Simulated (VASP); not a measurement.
# Si (I4_1/amd) in VASP: further runs

Runs on Si. Level: PBEsol. Tasks: single point.

Program: VASP 6.6.1. These are calculated values, not measurements. Logs are shortened: lines on timing, memory, paths and dates and some standing lists are left out, and cuts for length are marked.

## 1. The cell of the first run

The structure is tetragonal, space group I4_1/amd (No. 141). Conventional cell: a = 4.805 Å, b = 4.805 Å, c = 2.694 Å, α = 90.00°, β = 90.00°, γ = 90.00°. Si (site symmetry -4m2) has 10 Si at 2.50 to 3.14 Å within 3.3 Å.

## 2. Single point, PBEsol

Input file INCAR:

```
SYSTEM = Si
ALGO = Normal ; EDIFF = 1E-6
ENCUT = 520 ; GGA = PS
ISIF = 2 ; ISMEAR = -1
LASPH = .True. ; LCHARG = .False.
LREAL = .False. ; LWAVE = .False.
NBANDS = 11 ; NELM = 80
PREC = Accurate ; SIGMA = 0.1
```

Input file KPOINTS:

```
k-points
0
Gamma
  12 12 12
  0 0 0
```

Input file POSCAR:

```
Si
1.0
   -2.4025781457      2.4025781457      1.3467577301
    2.4025781457     -2.4025781457      1.3467577301
    2.4025781457      2.4025781457     -1.3467577301
Si
2
Direct
    0.2500000000      0.7500000000      0.5000000000
    0.5000000000      0.5000000000      0.0000000000
```

Potentials or basis: VASP PAW PBE potentials, release 64 (Si).

Launch:

```
$ cat potpaw_PBE.64/Si/POTCAR > POTCAR
$ mpirun -np 1 vasp_std > vasp.out
```

OUTCAR:

```text
SYSTEM = Si
   EDIFF = 1E-6
   ENCUT = 520
   GGA = PS
   ISIF = 2
   ISMEAR = -1
   LASPH = .True.
   LREAL = .False.
   NELM = 80
   PREC = Accurate

 ion  position               nearest neighbor table
   1  0.250  0.750  0.500-   2 2.50   2 2.50   2 2.50   2 2.50   2 3.14   2 3.14   2 3.14   2 3.14

   2  0.500  0.500  0.000-   1 2.50   1 2.50   1 2.50   1 2.50   1 3.14   1 3.14   1 3.14   1 3.14

  LATTYP: Found a body centered tetragonal cell.
 ALAT       =     4.8051562914
 C/A-ratio  =     0.5605468994

  Lattice vectors:

 A1 = (  -2.4025781457,   2.4025781457,   1.3467577301)
 A2 = (   2.4025781457,  -2.4025781457,   1.3467577301)
 A3 = (   2.4025781457,   2.4025781457,  -1.3467577301)

Analysis of symmetry for initial positions (statically):
=====================================================================
 Subroutine PRICEL returns:
 Original cell was already a primitive cell.

 Routine SETGRP: Setting up the symmetry group for a
 body centered tetragonal supercell.

 Subroutine GETGRP returns: Found 16 space group operations
 (whereof  8 operations were pure point group operations)
 out of a pool of 16 trial point group operations.

The static configuration has the point symmetry D_2d.
 The point group associated with its full space group is D_4h.

Analysis of symmetry for dynamics (positions and initial velocities):
=====================================================================
 Subroutine PRICEL returns:
 Original cell was already a primitive cell.

 Routine SETGRP: Setting up the symmetry group for a
 body centered tetragonal supercell.

 Subroutine GETGRP returns: Found 16 space group operations
 (whereof  8 operations were pure point group operations)
 out of a pool of 16 trial point group operations.

The dynamic configuration has the point symmetry D_2d.
 The point group associated with its full space group is D_4h.

 Subroutine INISYM returns: Found 16 space group operations
 (whereof  8 operations are pure point group operations),
 and found     1 'primitive' translations

----------------------------------------------------------------------------------------

                                     Primitive cell

  volume of cell :      31.0960

  direct lattice vectors                    reciprocal lattice vectors
    -2.402578146  2.402578146  1.346757730     0.000000000  0.208109776  0.371262023
     2.402578146 -2.402578146  1.346757730     0.208109776  0.000000000  0.371262023
     2.402578146  2.402578146 -1.346757730     0.208109776  0.208109776  0.000000000

  length of vectors
     3.654930899  3.654930899  3.654930899     0.425611524  0.425611524  0.294311668

[... 84 lines left out ...]
   IBRION =     -1    ionic relax: 0-MD 1-quasi-New 2-CG
   NFREE  =      0    steps in history (QN), initial steepest desc. (CG)
   ISIF   =      2    stress and relaxation
   ISYM   =      2    0-nonsym 1-usesym 2-fastsym
   POTIM  = 0.5000    time-step for ionic-motion
   TEBEG  =    0.0;   TEEND  =   0.0 temperature during run
   PSTRESS=    0.0 pullay stress
   NELECT =       8.0000    total number of electrons
   NUPDOWN=      -1.0000    fix difference up-down
   EMIN   =  10.00;   EMAX   =-10.00  energy-range for DOS
   EFERMI =   0.00;   METHOD = LEGACY
   ISMEAR =    -1;   SIGMA  =   0.10  broadening in eV -4-tet -1-fermi 0-gaus
   EFERMI_NEDOS =   21; number of points for ismear=-14 and -15
   IALGO  =     38    algorithm
   IMIX   =      4    mixing-type and parameters
     AMIX     =   0.40;   BMIX     =  1.00
     AMIX_MAG =   1.60;   BMIX_MAG =  1.00
  volume/ion in A,a.u.               =      15.55       104.92
  Fermi-wavevector in a.u.,A,eV,Ry     =   1.041206  1.967594 14.750211  1.084110
  Thomas-Fermi vector in A             =   2.175816
   LORBIT       =      0    0 simple, 1 ext, 2 COOP (PROOUT), +10 PAW based schemes
   GGA     = PS    functional components
   LHFCALC =     F    Hartree Fock is set to
   AEXX    =    0.0000 exact exchange contribution
   IVDW    =     0    specifies the selected vdW correction
   LEPSILON=     F    determine dielectric tensor
   LRPA    =     F    only Hartree local field effects (RPA)
 non-spin polarized calculation
  energy-cutoff  :      520.00
  volume of cell :       31.10
 maximum number of plane-waves:       854
   NGX = 13   NGY = 13   NGZ = 13

 number of electron       7.9999999 magnetization

 Free energy of the ion-electron system (eV)
  ---------------------------------------------------
  ext. energy  EPLUGINS =         0.00000000
  ---------------------------------------------------
  free energy    TOTEN  =       -11.11806804 eV

  energy without entropy =      -11.09380895  energy(sigma->0) =      -11.10593849

 E-fermi :   8.9012     XC(G=0): -10.8929

 val. band max:        8.8879906004   @ k =  -0.4167  -0.4167   0.3333
 cond. band min:       8.9479568249   @ k =   0.3333   0.1667  -0.0000
 fundamental gap:      0.0599662245
 Fermi energy:         8.9011653888

 k-point     1 :       0.0000    0.0000    0.0000
  band No.  band energies     occupation
      1      -4.7159      2.00000
      2       6.4920      2.00000
      3       6.4920      2.00000
      4       6.9781      2.00000
      5      10.5018      0.00000
      6      16.2477      0.00000
      7      17.6146      0.00000
      8      17.6545      0.00000
      9      17.6545      0.00000
     10      19.0180      0.00000
     11      19.2671      0.00000
[... 309 lines left out ...]
 k-point    24 :      -0.4167    0.1667    0.0000
  band No.  band energies     occupation
      1      -2.2450      2.00000
      2       2.7120      2.00000
      3       6.6467      2.00000
      4       8.3485      1.99207
      5      10.6789      0.00000
      6      12.5088      0.00000
      7      12.8964      0.00000
      8      15.3554      0.00000
      9      17.0231      0.00000
     10      18.3581      0.00000
     11      19.4085      0.00000

 [... further k-points ...]
[... 5 lines left out ...]
  --------------------------------------------------------------------------------------
  -------------------------------------------------------------------------------------
  Total       -0.4376516     -0.4376516     -1.0666469      0.0000000      0.0000000      0.0000000
  in kB      -22.5493815    -22.5493815    -54.9574727      0.0000000      0.0000000      0.0000000
  external PRESSURE =     -33.3520785 kB  Pullay stress =       0.0000000 kB

 VOLUME and BASIS-vectors are now :
 -----------------------------------------------------------------------------
  energy-cutoff  :      520.00
  volume of cell :       31.10
      direct lattice vectors                 reciprocal lattice vectors
    -2.402578146  2.402578146  1.346757730     0.000000000  0.208109776  0.371262023
     2.402578146 -2.402578146  1.346757730     0.208109776  0.000000000  0.371262023
     2.402578146  2.402578146 -1.346757730     0.208109776  0.208109776  0.000000000

 POSITION                                       TOTAL-FORCE (eV/Angst)
 -----------------------------------------------------------------------------------
      2.40258     -0.00000      0.67338         0.000000     -0.000000     -0.000000
      0.00000      0.00000      1.34676        -0.000000      0.000000      0.000000
 -----------------------------------------------------------------------------------
    total drift:                                0.000000      0.000000      0.000000

  FREE ENERGIE OF THE ION-ELECTRON SYSTEM (eV)
  ---------------------------------------------------
  free  energy   TOTEN  =       -11.1180680363 eV

  energy  without entropy=      -11.0938089536  energy(sigma->0) =      -11.10593849
```

OSZICAR:

```text
N       E                     dE             d eps       ncg     rms          rms(c)
DAV:   1     0.383016017734E+01    0.38302E+01   -0.33489E+03  3594   0.607E+02
DAV:   2    -0.107835028830E+02   -0.14614E+02   -0.14131E+02  4812   0.804E+01
DAV:   3    -0.111519851775E+02   -0.36848E+00   -0.36584E+00  4628   0.106E+01
DAV:   4    -0.111535496205E+02   -0.15644E-02   -0.15643E-02  4318   0.886E-01
DAV:   5    -0.111535571119E+02   -0.74914E-05   -0.74905E-05  4553   0.552E-02    0.410E+00
DAV:   6    -0.111313512038E+02    0.22206E-01   -0.50887E-03  4113   0.329E-01    0.234E+00
DAV:   7    -0.111181469276E+02    0.13204E-01   -0.10795E-02  3967   0.498E-01    0.205E-01
DAV:   8    -0.111180788318E+02    0.68096E-04   -0.56061E-04  4349   0.134E-01    0.435E-02
DAV:   9    -0.111180684055E+02    0.10426E-04   -0.20445E-05  4275   0.250E-02    0.200E-02
DAV:  10    -0.111180680363E+02    0.36921E-06   -0.13768E-06  3157   0.691E-03
   1 F= -.11118068E+02 E0= -.11105938E+02  d E =-.242591E-01
```

stdout:

```text
POSCAR found type information on POSCAR Si
 POSCAR found :  1 types and       2 ions
 scaLAPACK will be used
 -----------------------------------------------------------------------------
|                                                                             |
|                                                                             |
|     You enforced a specific xc type in the INCAR file but a different       |
|     I HOPE YOU KNOW WHAT YOU ARE DOING!                                     |
|                                                                             |
 -----------------------------------------------------------------------------

 LDA part: xc-table for (Slater+PW92), standard interpolation
 POSCAR, INCAR and KPOINTS ok, starting setup
 FFT: planning ... GRIDC
 FFT: planning ... GRID_SOFT
 FFT: planning ... GRID
 WAVECAR not read
 entering main loop
```

It took 94 s on 1 thread of AMD EPYC 7R13, shared host; peak memory 0.15 GiB.

Results:

```yaml
Free_energy: -11.1181 eV
Pressure: -3.3 GPa
Band_gap_on_the_k_mesh: zero (band 4 reaches 11.08 eV, above the bottom of band 5 at 4.49 eV)
```

Levels at points of the mesh, in eV from the Fermi level:
```
           k point  band 2  band 3  band 4  band 5  band 6  band 7
(0.00, 0.00, 0.00)   -2.41   -2.41   -1.92    1.60    7.35    8.71
(0.50, 0.00, 0.00)   -6.75   -2.09   -1.81   -1.61    1.08    4.36
(0.50, 0.50, 0.00)  -10.54    0.38    0.38    2.61    2.61    7.80
(0.50, 0.50, 0.50)   -8.18   -6.68   -6.68    5.34    5.34   12.74
```

Caveat: the PAW data sets were made with another functional, which shifts forces and pressure a little.

## 3. Single point, PBEsol

This run uses another cell than the first one, of 16.00 Å³/atom, 1.029 times its volume.

Input file INCAR:

```
PREC     = Accurate       # precision mode
ENCUT    = 520            # plane-wave cutoff, eV
EDIFF    = 1E-7           # SCF threshold, eV
ISMEAR   = -1             # smearing method
SIGMA    = 0.1            # smearing width, eV
LREAL    = F              # projectors in reciprocal space
LASPH    = T              # aspherical terms in the spheres
NELM     = 100            # most SCF steps
ALGO     = Normal         # electronic algorithm
ISIF     = 2              # what is computed and relaxed
LWAVE    = F              # write WAVECAR
LCHARG   = T              # write CHGCAR
GGA      = PS             # functional
LELF     = T              # ELF
LVHAR    = T            
NBANDS   = 11             # bands
```

Input file KPOINTS:

```
Automatic mesh
0
Gamma
  12 12 12
```

Input file POSCAR:

```
Si
1.0
   -2.4254612196      2.4254612196      1.3595847661
    2.4254612196     -2.4254612196      1.3595847661
    2.4254612196      2.4254612196     -1.3595847661
Si
2
Direct
    0.2500000000      0.7500000000      0.5000000000
    0.5000000000      0.5000000000      0.0000000000
```

Potentials or basis: VASP PAW PBE potentials, release 64 (Si).

Launch:

```
$ cat potpaw_PBE.64/Si/POTCAR > POTCAR
$ mpirun -np 1 vasp_std > vasp.out
```

Wall time 1.7 min (1 thread of AMD EPYC 7R13, shared host); peak memory 0.15 GiB.

It converged, with:

- Free energy: -11.0918 eV
- Pressure: -6.0 GPa
- Band gap on the k mesh: zero (band 4 reaches 10.64 eV, above the bottom of band 5 at 4.28 eV)

Stress tensor (GPa, compression positive):
```
-5.12  0.00  0.00
 0.00 -5.12  0.00
 0.00  0.00 -7.78
```

Levels at points of the mesh, in eV from the Fermi level:
```
           k point  band 1  band 2  band 3  band 4  band 5  band 6  band 7  band 8  band 9
(0.00, 0.00, 0.00)  -13.37   -2.35   -2.35   -2.03    1.71    7.23    8.46    8.52    8.52
(0.50, 0.00, 0.00)   -7.60   -6.60   -2.04   -1.76   -1.67    1.16    4.23    5.29    8.75
(0.50, 0.50, 0.00)  -10.36  -10.36    0.39    0.39    2.55    2.55    7.60    7.60    9.06
(0.50, 0.50, 0.50)   -8.09   -8.09   -6.50   -6.50    5.25    5.25   12.35   12.35   13.45
```

Caveat: the PAW data sets were made with another functional, which shifts forces and pressure a little.
